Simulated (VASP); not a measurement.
# TiC (Khamrabaevite) under strain, part 4 of 5

How does the pressure of TiC (Khamrabaevite) answer to a change of volume? The bands are shown for each cell. All runs use PBE. Left out of this account: at least 1 further run (fields: a reference on another mesh). The start is a cell from a database of measured crystal structures.

VASP 6.6.1; PBE; plane waves and PAW (Ti_sv, C).

So far, pressure (GPa): step 2 (bands, cell as listed) 1.09; step 3 (cell volume +4.0 %) -8.10; step 4 (cell volume +8.0 %) -15.6; step 5 (bands, sheared, principal strains -4.1, +1.4, +2.9 %) 1.67.

**6. Bands, volume times 0.96**

The cell is compressed evenly, with fractional positions held.

INCAR reads:

```
SYSTEM = TiC
PREC = Accurate
ENCUT = 520
EDIFF = 1E-06
NELM = 100
ISMEAR = -1
SIGMA = 0.05
LREAL = .FALSE.
ALGO = Normal
GGA = PE
NBANDS = 20
LASPH = .TRUE.
LORBIT = 11
LWAVE = .FALSE.
LCHARG = .FALSE.
KPAR = 2
```

POSCAR reads:

```
TiC
1.0
    0.0000000000      2.1347531715      2.1347531715
    2.1347531715      0.0000000000      2.1347531715
    2.1347531715      2.1347531715      0.0000000000
Ti C
1 1
Direct
    0.0000000000      0.0000000000      0.0000000000
    0.5000000000      0.5000000000      0.5000000000
```

KPOINTS reads:

```
Automatic mesh
0
Gamma
15 15 15
0 0 0
```

KPOINTS_OPT reads:

```
Line mode
16
Line-mode
Reciprocal
  0.00000000   0.00000000   0.00000000 GAMMA
  0.50000000   0.00000000   0.50000000 X

  0.50000000   0.00000000   0.50000000 X
  0.50000000   0.25000000   0.75000000 W

  0.50000000   0.25000000   0.75000000 W
  0.37500000   0.37500000   0.75000000 K

  0.37500000   0.37500000   0.75000000 K
  0.00000000   0.00000000   0.00000000 GAMMA

  0.00000000   0.00000000   0.00000000 GAMMA
  0.50000000   0.50000000   0.50000000 L

  0.50000000   0.50000000   0.50000000 L
  0.62500000   0.25000000   0.62500000 U

  0.62500000   0.25000000   0.62500000 U
  0.50000000   0.25000000   0.75000000 W

  0.50000000   0.25000000   0.75000000 W
  0.50000000   0.50000000   0.50000000 L

  0.50000000   0.50000000   0.50000000 L
  0.37500000   0.37500000   0.75000000 K

  0.62500000   0.25000000   0.62500000 U
  0.50000000   0.00000000   0.50000000 X
```

Potentials, in the order of the species: Ti_sv and C (PBE family, release 64).

The run is started by

```
$ mpirun -np 2 vasp_std
```

Output:

```text
[... set-up lines as in an earlier step ...]
 entering main loop
       N       E                     dE             d eps       ncg     rms          rms(c)
DAV:   1     0.122904842290E+03    0.12290E+03   -0.71275E+03  4848   0.966E+02
DAV:   2    -0.167652662549E+02   -0.13967E+03   -0.12898E+03  4968   0.275E+02
DAV:   3    -0.240176242930E+02   -0.72524E+01   -0.71300E+01  5812   0.629E+01
DAV:   4    -0.241672315909E+02   -0.14961E+00   -0.14938E+00  5604   0.851E+00
DAV:   5    -0.241696407899E+02   -0.24092E-02   -0.24091E-02  5592   0.102E+00    0.192E+01
DAV:   6    -0.192470445776E+02    0.49226E+01   -0.46696E+00  6468   0.424E+01    0.686E+00
DAV:   7    -0.186980617003E+02    0.54898E+00   -0.11771E+00  5864   0.150E+01    0.527E+00
DAV:   8    -0.186721326403E+02    0.25929E-01   -0.10818E-01  6364   0.356E+00    0.247E+00
DAV:   9    -0.186794780879E+02   -0.73454E-02   -0.42222E-02  6364   0.188E+00    0.808E-01
DAV:  10    -0.186783682584E+02    0.11098E-02   -0.47458E-03  5224   0.723E-01    0.653E-01
DAV:  11    -0.186765259349E+02    0.18423E-02   -0.14019E-03  5616   0.632E-01    0.139E-01
DAV:  12    -0.186764674882E+02    0.58447E-04   -0.16881E-04  6176   0.103E-01    0.382E-02
DAV:  13    -0.186764628545E+02    0.46337E-05   -0.81518E-06  5320   0.257E-02    0.217E-02
DAV:  14    -0.186764616470E+02    0.12075E-05   -0.11365E-06  4876   0.149E-02    0.301E-03
DAV:  15    -0.186764616937E+02   -0.46685E-07   -0.16017E-07  2728   0.404E-03
   1 F= -.18676462E+02 E0= -.18675096E+02  d E =-.273083E-02
 Start KPOINTS_OPT (optional k-point list driver)
k-point batch [1-120\160]
       N       E                     dE             ncg
DAV:   1    -0.509113670116E+04   -0.77823E+05     4872
DAV:   2    -0.213856750227E+05   -0.16295E+05     4924
DAV:   3    -0.222220027238E+05   -0.83633E+03     5984
DAV:   4    -0.222396232423E+05   -0.17621E+02     5456
DAV:   5    -0.222398516980E+05   -0.22846E+00     5664
DAV:   6    -0.222398551230E+05   -0.34250E-02     5708
DAV:   7    -0.222398551858E+05   -0.62787E-04     5676
DAV:   8    -0.222398551870E+05   -0.11228E-05     4592
DAV:   9    -0.222398551871E+05   -0.13876E-06     3344
k-point batch [121-160\160]
       N       E                     dE             ncg
DAV:   1     0.462356961754E+05   -0.32017E+05     1632
DAV:   2     0.408151065983E+05   -0.54206E+04     1664
DAV:   3     0.405444464411E+05   -0.27066E+03     1928
DAV:   4     0.405391812618E+05   -0.52652E+01     1888
DAV:   5     0.405391112158E+05   -0.70046E-01     1904
DAV:   6     0.405391103628E+05   -0.85302E-03     1928
DAV:   7     0.405391103487E+05   -0.14043E-04     1916
DAV:   8     0.405391103485E+05   -0.23156E-06     1472
```

Run time: 30 s. Hardware: 2 MPI ranks of Intel Xeon Platinum 8259CL at 2.50GHz (Skylake/Cascade Lake), shared host; peak memory 0.36 GiB.

OUTCAR, selected parts (step 6):

```text
   ENCUT  =  520.0 eV  38.22 Ry    6.18 a.u.   5.61  5.61  5.61*2*pi/ulx,y,z

   NELECT =      16.0000    total number of electrons

 E-fermi :   9.9197

 k-point     1 :       0.0000    0.0000    0.0000
  band No.  band energies     occupation
      1     -46.5343      2.00000
      2     -22.5338      2.00000
      3     -22.5338      2.00000
      4     -22.5338      2.00000
      5      -2.6707      2.00000
      6      10.6373      0.00000
      7      10.6373      0.00000
      8      10.6373      0.00000
      9      11.6612      0.00000
     10      11.6612      0.00000
    ...

  Total        1.4927863      1.4927863      1.4927863     -0.0000000      0.0000000      0.0000000
  in kB      122.9235870    122.9235870    122.9235870     -0.0000000      0.0000000      0.0000000
  external PRESSURE =     122.9235870 kB  Pullay stress =       0.0000000 kB

 POSITION                                       TOTAL-FORCE (eV/Angst)
 -----------------------------------------------------------------------------------
      0.00000      0.00000      0.00000        -0.000000     -0.000000      0.000000
      2.13475      2.13475      2.13475         0.000000      0.000000      0.000000
 -----------------------------------------------------------------------------------
    total drift:                                0.000000     -0.000000     -0.000000

  FREE ENERGIE OF THE ION-ELECTRON SYSTEM (eV)
  ---------------------------------------------------
  free  energy   TOTEN  =       -18.6764616937 eV

  energy  without entropy=      -18.6737308650  energy(sigma->0) =      -18.67509628

[... 4 parts as in an earlier step ...]

[... 12 further parts left out ...]
```

This step gave:

| Property | Result |
| --- | --- |
| SCF cycles | 15 |
| irreducible k-points | 120 |
| symmetry operations | 48 |
| free energy (TOTEN) | -18.68 eV |
| energy at zero smearing | -18.68 eV |
| Fermi energy | 9.920 eV |
| pressure | 12.29 GPa |

The electronic bands at the labelled points (eV, zero at the Fermi level; # counts the bands kept in this run):

| point | #1 | #2 | #3 | #4 | #5 | #6 | #7 | #8 |
| --- | --- | --- | --- | --- | --- | --- | --- | --- |
| Γ | -12.59 | 0.72 | 0.72 | 0.72 | 1.74 | 1.74 | 1.74 | 1.82 |
| 0.47 of the way | -11.19 | -3.34 | -0.53 | -0.39 | -0.39 | 2.27 | 3.89 | 3.89 |
| X | -10.28 | -3.45 | -1.74 | 0.01 | 0.01 | 2.88 | 3.74 | 3.74 |
| 0.47 of the way | -10.01 | -3.44 | -2.46 | -1.50 | 1.17 | 3.69 | 3.74 | 4.15 |
| W | -9.63 | -3.21 | -3.21 | -2.80 | 2.95 | 2.95 | 3.74 | 5.48 |
| 0.53 of the way | -9.67 | -3.45 | -3.36 | -2.18 | 2.04 | 3.30 | 3.93 | 5.52 |
| K | -9.71 | -3.58 | -3.40 | -1.77 | 1.54 | 3.33 | 4.06 | 5.73 |
| 0.53 of the way | -10.89 | -3.19 | -2.19 | -1.91 | 1.57 | 2.73 | 3.68 | 4.57 |
| Γ | -12.59 | 0.72 | 0.72 | 0.72 | 1.74 | 1.74 | 1.74 | 1.82 |
| 0.47 of the way | -11.38 | -2.52 | -1.60 | -1.60 | 1.75 | 1.75 | 2.90 | 5.86 |
| L | -8.90 | -6.03 | -3.03 | -3.03 | 3.10 | 3.10 | 4.36 | 8.47 |
| 0.47 of the way | -9.17 | -5.33 | -3.08 | -2.68 | 2.70 | 3.09 | 4.10 | 7.13 |
| U | -9.71 | -3.58 | -3.40 | -1.77 | 1.54 | 3.33 | 4.06 | 5.73 |
| 0.47 of the way | -9.67 | -3.45 | -3.36 | -2.18 | 2.04 | 3.30 | 3.93 | 5.52 |
| W | -9.63 | -3.21 | -3.21 | -2.80 | 2.95 | 2.95 | 3.74 | 5.48 |
| 0.47 of the way | -9.31 | -4.87 | -3.10 | -2.56 | 2.76 | 2.90 | 4.01 | 6.65 |
| L | -8.90 | -6.03 | -3.03 | -3.03 | 3.10 | 3.10 | 4.36 | 8.47 |
| 0.53 of the way | -9.24 | -5.13 | -3.10 | -2.59 | 2.60 | 3.10 | 4.07 | 6.88 |
| K | -9.71 | -3.58 | -3.40 | -1.77 | 1.54 | 3.33 | 4.06 | 5.73 |
| jump to U | -9.71 | -3.58 | -3.40 | -1.77 | 1.54 | 3.33 | 4.06 | 5.73 |
| 0.47 of the way | -10.09 | -3.45 | -2.43 | -0.80 | 0.54 | 3.62 | 3.85 | 4.01 |
| X | -10.28 | -3.45 | -1.74 | 0.01 | 0.01 | 2.88 | 3.74 | 3.74 |

Of the projections kept (Ti, C), the largest for each band there, as a share of the weight inside these atoms' spheres; weight between the spheres isn't counted:

| point | #1 | #2 | #3 | #4 | #5 | #6 | #7 | #8 |
| --- | --- | --- | --- | --- | --- | --- | --- | --- |
| Γ | C 0.68 | Ti 1.00 | Ti 1.00 | Ti 1.00 | C 0.93 | C 0.93 | C 0.93 | Ti 1.00 |
| X | C 0.67 | C 0.58 | Ti 1.00 | C 0.79 | C 0.79 | Ti 1.00 | Ti 1.00 | Ti 1.00 |
| W | C 0.70 | Ti 0.58 | Ti 0.58 | Ti 0.54 | Ti 0.81 | Ti 0.81 | Ti 1.00 | Ti 0.89 |
| K | C 0.70 | Ti 0.62 | Ti 0.50 | Ti 0.54 | Ti 0.78 | Ti 1.00 | Ti 0.91 | Ti 0.80 |
| Γ | C 0.68 | Ti 1.00 | Ti 1.00 | Ti 1.00 | C 0.93 | C 0.93 | C 0.93 | Ti 1.00 |
| L | C 0.79 | Ti 0.60 | Ti 0.63 | Ti 0.63 | Ti 0.99 | Ti 0.99 | Ti 0.86 | Ti 0.54 |

The electronic bands as a text plot (rows in eV, shown from -8.0 to 1.8 only):

```
    1.6 |               *    *  ***  *         *             *
    1.2 |                     ** * **                         *
    0.8 |*         *            ***
    0.4 | **      *              * *                           *
    0.0 | **    **                                              *
   -0.4 |   ****  *             *   *
   -0.8 | *  **                     *                          *
   -1.3 |      *   *           *     *                        *
   -1.7 |  *    **      *     *                *                *
   -2.1 |         * *    *   * *     **       * *           **
   -2.5 |          *   *  *****        *     *   * ***     *   *
   -2.9 |   *       ***    **           *****     *  ******   *
   -3.3 |        **********           *      ********      ******
   -3.7 |    *  *       *    *                 *   *         *
   -4.1 |     **         *             *      *
   -4.5 |                 ***                *      *       *
   -4.9 |                                            *     *
   -5.3 |                               *   *         *
   -5.8 |                                * *           * **
   -6.2 |                                 *             *
   -6.6 |
   -7.0 |
   -7.4 |
   -7.8 |
         Γ       X    W  K        Γ      L     U  W     L   K|U X
```

 The pressure is 12.29 GPa.

Of the bands kept, 4 cross the Fermi level on this path.

**7. Bands, volume times 0.92**

The cell is scaled evenly once more. A prediction first. A least-squares parabola for the 4 pressures of evenly scaled cells so far, P = 1.11 -254.2 t +477 t² GPa with t = ln(V/V₁) and V₁ the volume at scale 1, gives 25.63 GPa at t = -0.0834.

INCAR is that of step 6.

POSCAR reads:

```
TiC
1.0
    0.0000000000      2.1046822199      2.1046822199
    2.1046822199      0.0000000000      2.1046822199
    2.1046822199      2.1046822199      0.0000000000
Ti C
1 1
Direct
    0.0000000000      0.0000000000      0.0000000000
    0.5000000000      0.5000000000      0.5000000000
```

KPOINTS is that of step 6.

KPOINTS_OPT is that of step 6.

The run is started by

```
$ mpirun -np 2 vasp_std
```

Output:

```text
[... set-up lines as in an earlier step ...]
 entering main loop
       N       E                     dE             d eps       ncg     rms          rms(c)
DAV:   1     0.124021083094E+03    0.12402E+03   -0.71309E+03  4872   0.972E+02
DAV:   2    -0.165789092644E+02   -0.14060E+03   -0.12974E+03  4912   0.280E+02
DAV:   3    -0.237979660047E+02   -0.72191E+01   -0.70936E+01  5832   0.631E+01
DAV:   4    -0.239489690672E+02   -0.15100E+00   -0.15077E+00  5540   0.862E+00
DAV:   5    -0.239513263263E+02   -0.23573E-02   -0.23571E-02  5536   0.997E-01    0.202E+01
DAV:   6    -0.190457370703E+02    0.49056E+01   -0.45495E+00  6512   0.426E+01    0.669E+00
DAV:   7    -0.185885447761E+02    0.45719E+00   -0.10720E+00  5876   0.142E+01    0.565E+00
DAV:   8    -0.185756010262E+02    0.12944E-01   -0.10968E-01  6608   0.412E+00    0.168E+00
DAV:   9    -0.185831111778E+02   -0.75102E-02   -0.36692E-02  5280   0.134E+00    0.863E-01
DAV:  10    -0.185814877303E+02    0.16234E-02   -0.21784E-03  6160   0.611E-01    0.603E-01
DAV:  11    -0.185803375682E+02    0.11502E-02   -0.96957E-04  6076   0.533E-01    0.359E-02
DAV:  12    -0.185803331129E+02    0.44552E-05   -0.12418E-04  5184   0.997E-02    0.159E-02
DAV:  13    -0.185803345853E+02   -0.14724E-05   -0.27171E-06  5376   0.182E-02    0.462E-03
DAV:  14    -0.185803342155E+02    0.36987E-06   -0.85830E-07  3916   0.137E-02
   1 F= -.18580334E+02 E0= -.18579061E+02  d E =-.254567E-02
 Start KPOINTS_OPT (optional k-point list driver)
k-point batch [1-120\160]
       N       E                     dE             ncg
DAV:   1    -0.403045084352E+04   -0.78152E+05     4864
DAV:   2    -0.203527028739E+05   -0.16322E+05     4956
DAV:   3    -0.211848396910E+05   -0.83214E+03     5968
DAV:   4    -0.212018005043E+05   -0.16961E+02     5440
DAV:   5    -0.212020260721E+05   -0.22557E+00     5676
DAV:   6    -0.212020294072E+05   -0.33352E-02     5632
DAV:   7    -0.212020294653E+05   -0.58065E-04     5724
DAV:   8    -0.212020294663E+05   -0.99748E-06     4476
k-point batch [121-160\160]
       N       E                     dE             ncg
DAV:   1     0.471705885942E+05   -0.31602E+05     1624
DAV:   2     0.417900116521E+05   -0.53806E+04     1660
DAV:   3     0.415253392716E+05   -0.26467E+03     1932
DAV:   4     0.415210736366E+05   -0.42656E+01     1884
DAV:   5     0.415210285148E+05   -0.45122E-01     1876
DAV:   6     0.415210279419E+05   -0.57292E-03     1940
DAV:   7     0.415210279321E+05   -0.98011E-05     1872
DAV:   8     0.415210279319E+05   -0.16567E-06     1468
```

It took 30 s on 2 MPI ranks; peak memory 0.37 GiB.

OUTCAR, selected parts (step 7):

```text
   ENCUT  =  520.0 eV  38.22 Ry    6.18 a.u.   5.53  5.53  5.53*2*pi/ulx,y,z

   NELECT =      16.0000    total number of electrons

 E-fermi :  10.4472

 k-point     1 :       0.0000    0.0000    0.0000
  band No.  band energies     occupation
      1     -45.8879      2.00000
      2     -21.8579      2.00000
      3     -21.8579      2.00000
      4     -21.8579      2.00000
      5      -2.3423      2.00000
      6      11.1726      0.00000
      7      11.1726      0.00000
      8      11.1726      0.00000
      9      12.2417      0.00000
     10      12.2417      0.00000
    ...

  Total        3.0290345      3.0290345      3.0290345      0.0000000      0.0000000      0.0000000
  in kB      260.2706605    260.2706605    260.2706605      0.0000000      0.0000000      0.0000000
  external PRESSURE =     260.2706605 kB  Pullay stress =       0.0000000 kB

 POSITION                                       TOTAL-FORCE (eV/Angst)
 -----------------------------------------------------------------------------------
      0.00000      0.00000      0.00000        -0.000000     -0.000000     -0.000000
      2.10468      2.10468      2.10468         0.000000      0.000000      0.000000
 -----------------------------------------------------------------------------------
    total drift:                                0.000000     -0.000000     -0.000000

  FREE ENERGIE OF THE ION-ELECTRON SYSTEM (eV)
  ---------------------------------------------------
  free  energy   TOTEN  =       -18.5803342155 eV

  energy  without entropy=      -18.5777885491  energy(sigma->0) =      -18.57906138

[... 4 parts as in an earlier step ...]

[... 12 further parts left out ...]
```

Numbers from this step:

```yaml
scf_cycles: 14
free_energy_toten: -18.58 eV
energy_at_zero_smearing: -18.58 eV
fermi_energy: 10.45 eV
pressure: 26.03 GPa
```

Electronic bands along the path, in eV, zero at the Fermi level; # counts the bands kept in this run:

| point | #1 | #2 | #3 | #4 | #5 | #6 | #7 | #8 |
| --- | --- | --- | --- | --- | --- | --- | --- | --- |
| Γ | -12.79 | 0.73 | 0.73 | 0.73 | 1.79 | 1.79 | 1.79 | 1.91 |
| 0.53 of the way | -11.03 | -3.83 | -0.87 | -0.42 | -0.42 | 2.51 | 4.26 | 4.26 |
| X | -10.46 | -3.47 | -1.88 | 0.05 | 0.05 | 3.04 | 3.96 | 3.96 |
| 0.47 of the way | -10.17 | -3.47 | -2.57 | -1.53 | 1.22 | 3.90 | 3.96 | 4.39 |
| W | -9.75 | -3.29 | -3.29 | -2.91 | 3.10 | 3.10 | 3.96 | 5.83 |
| 0.47 of the way | -9.79 | -3.52 | -3.41 | -2.36 | 2.27 | 3.47 | 4.12 | 5.80 |
| K | -9.83 | -3.70 | -3.45 | -1.84 | 1.60 | 3.52 | 4.30 | 6.04 |
| 0.47 of the way | -10.57 | -3.87 | -2.56 | -2.34 | 1.87 | 3.21 | 4.08 | 5.10 |
| Γ | -12.79 | 0.73 | 0.73 | 0.73 | 1.79 | 1.79 | 1.79 | 1.91 |
| 0.47 of the way | -11.51 | -2.60 | -1.69 | -1.69 | 1.82 | 1.82 | 3.04 | 6.14 |
| L | -8.88 | -6.24 | -3.18 | -3.18 | 3.27 | 3.27 | 4.62 | 8.71 |
| 0.47 of the way | -9.20 | -5.50 | -3.19 | -2.81 | 2.84 | 3.26 | 4.34 | 7.53 |
| U | -9.83 | -3.70 | -3.45 | -1.84 | 1.60 | 3.52 | 4.30 | 6.04 |
| 0.47 of the way | -9.80 | -3.56 | -3.42 | -2.26 | 2.14 | 3.48 | 4.15 | 5.84 |
| W | -9.75 | -3.29 | -3.29 | -2.91 | 3.10 | 3.10 | 3.96 | 5.83 |
| 0.53 of the way | -9.29 | -5.28 | -3.18 | -2.75 | 2.92 | 3.12 | 4.28 | 7.32 |
| L | -8.88 | -6.24 | -3.18 | -3.18 | 3.27 | 3.27 | 4.62 | 8.71 |
| 0.53 of the way | -9.29 | -5.30 | -3.21 | -2.71 | 2.73 | 3.27 | 4.30 | 7.28 |
| K | -9.83 | -3.70 | -3.45 | -1.84 | 1.60 | 3.52 | 4.30 | 6.04 |
| jump to U | -9.83 | -3.70 | -3.45 | -1.84 | 1.60 | 3.52 | 4.30 | 6.04 |
| 0.53 of the way | -10.30 | -3.47 | -2.41 | -0.65 | 0.46 | 3.86 | 4.00 | 4.05 |
| X | -10.46 | -3.47 | -1.88 | 0.05 | 0.05 | 3.04 | 3.96 | 3.96 |

Of the projections kept (Ti, C), the largest for each band there, as a share of the weight inside these atoms' spheres; weight between the spheres isn't counted:

| point | #1 | #2 | #3 | #4 | #5 | #6 | #7 | #8 |
| --- | --- | --- | --- | --- | --- | --- | --- | --- |
| Γ | C 0.66 | Ti 1.00 | Ti 1.00 | Ti 1.00 | C 0.93 | C 0.93 | C 0.93 | Ti 1.00 |
| X | C 0.66 | C 0.57 | Ti 1.00 | C 0.79 | C 0.79 | Ti 1.00 | Ti 1.00 | Ti 1.00 |
| W | C 0.68 | Ti 0.59 | Ti 0.59 | Ti 0.54 | Ti 0.80 | Ti 0.80 | Ti 1.00 | Ti 0.90 |
| K | C 0.68 | Ti 0.63 | Ti 0.52 | Ti 0.54 | Ti 0.77 | Ti 1.00 | Ti 0.91 | Ti 0.80 |
| Γ | C 0.66 | Ti 1.00 | Ti 1.00 | Ti 1.00 | C 0.93 | C 0.93 | C 0.93 | Ti 1.00 |
| L | C 0.78 | Ti 0.61 | Ti 0.63 | Ti 0.63 | Ti 0.99 | Ti 0.99 | Ti 0.85 | Ti 0.55 |

The electronic bands as a text plot (rows in eV, shown from -8.0 to 1.9 only):

```
    1.7 |               *    *  * *  *         *             *
    1.3 |                     ** * **                         *
    0.9 |*         *            ***
    0.5 |**       *              * *                           *
    0.0 | **    **                 *                            *
   -0.4 |   ****  *             *   *
   -0.8 | *  *                  *   *                          *
   -1.2 |     *    *           *     *
   -1.6 |  *   **             **                              *
   -2.0 |        **     **    **     **       ***            *  *
   -2.4 |          **  *  *  *         *     *     **       *  *
   -2.8 |   *       ***    ** *         *   *    **  **   **
   -3.3 |           ********          *  **********************
   -3.7 |    *  ****   **    *                 **             ***
   -4.1 |     **         *                    *    *         *
   -4.5 |                 * *          *            *       *
   -4.9 |                  *                 *
   -5.3 |                               *   *        *     *
   -5.7 |                                             *   *
   -6.1 |                                ***           ***
   -6.6 |
   -7.0 |
   -7.4 |
   -7.8 |
         Γ       X    W  K        Γ      L     U  W     L   K|U X
```

 The pressure is 26.03 GPa. The parabola predicted 25.63 GPa, -0.40 GPa off.

[end of part 4 of 5]

[Lines on the potential files, build, host, timing and source positions are cut from VASP's logs without a mark.]

[Logs are printed without paths, hosts, clocks, repeated set-up lines and the standing remarks that a program may print on its own settings, such as how far it seeks lower states.]

[Hosts, paths, dates, database ids (printed as entryN), source tags and the programs' standing remarks are cut or masked in the printed files.]

[A measured line is paired with the nearest computed mode of its activity, which favours agreement.]

[In band tables of VASP the shares of atoms and orbitals are scaled to a sum of 1 inside the atoms' spheres.]
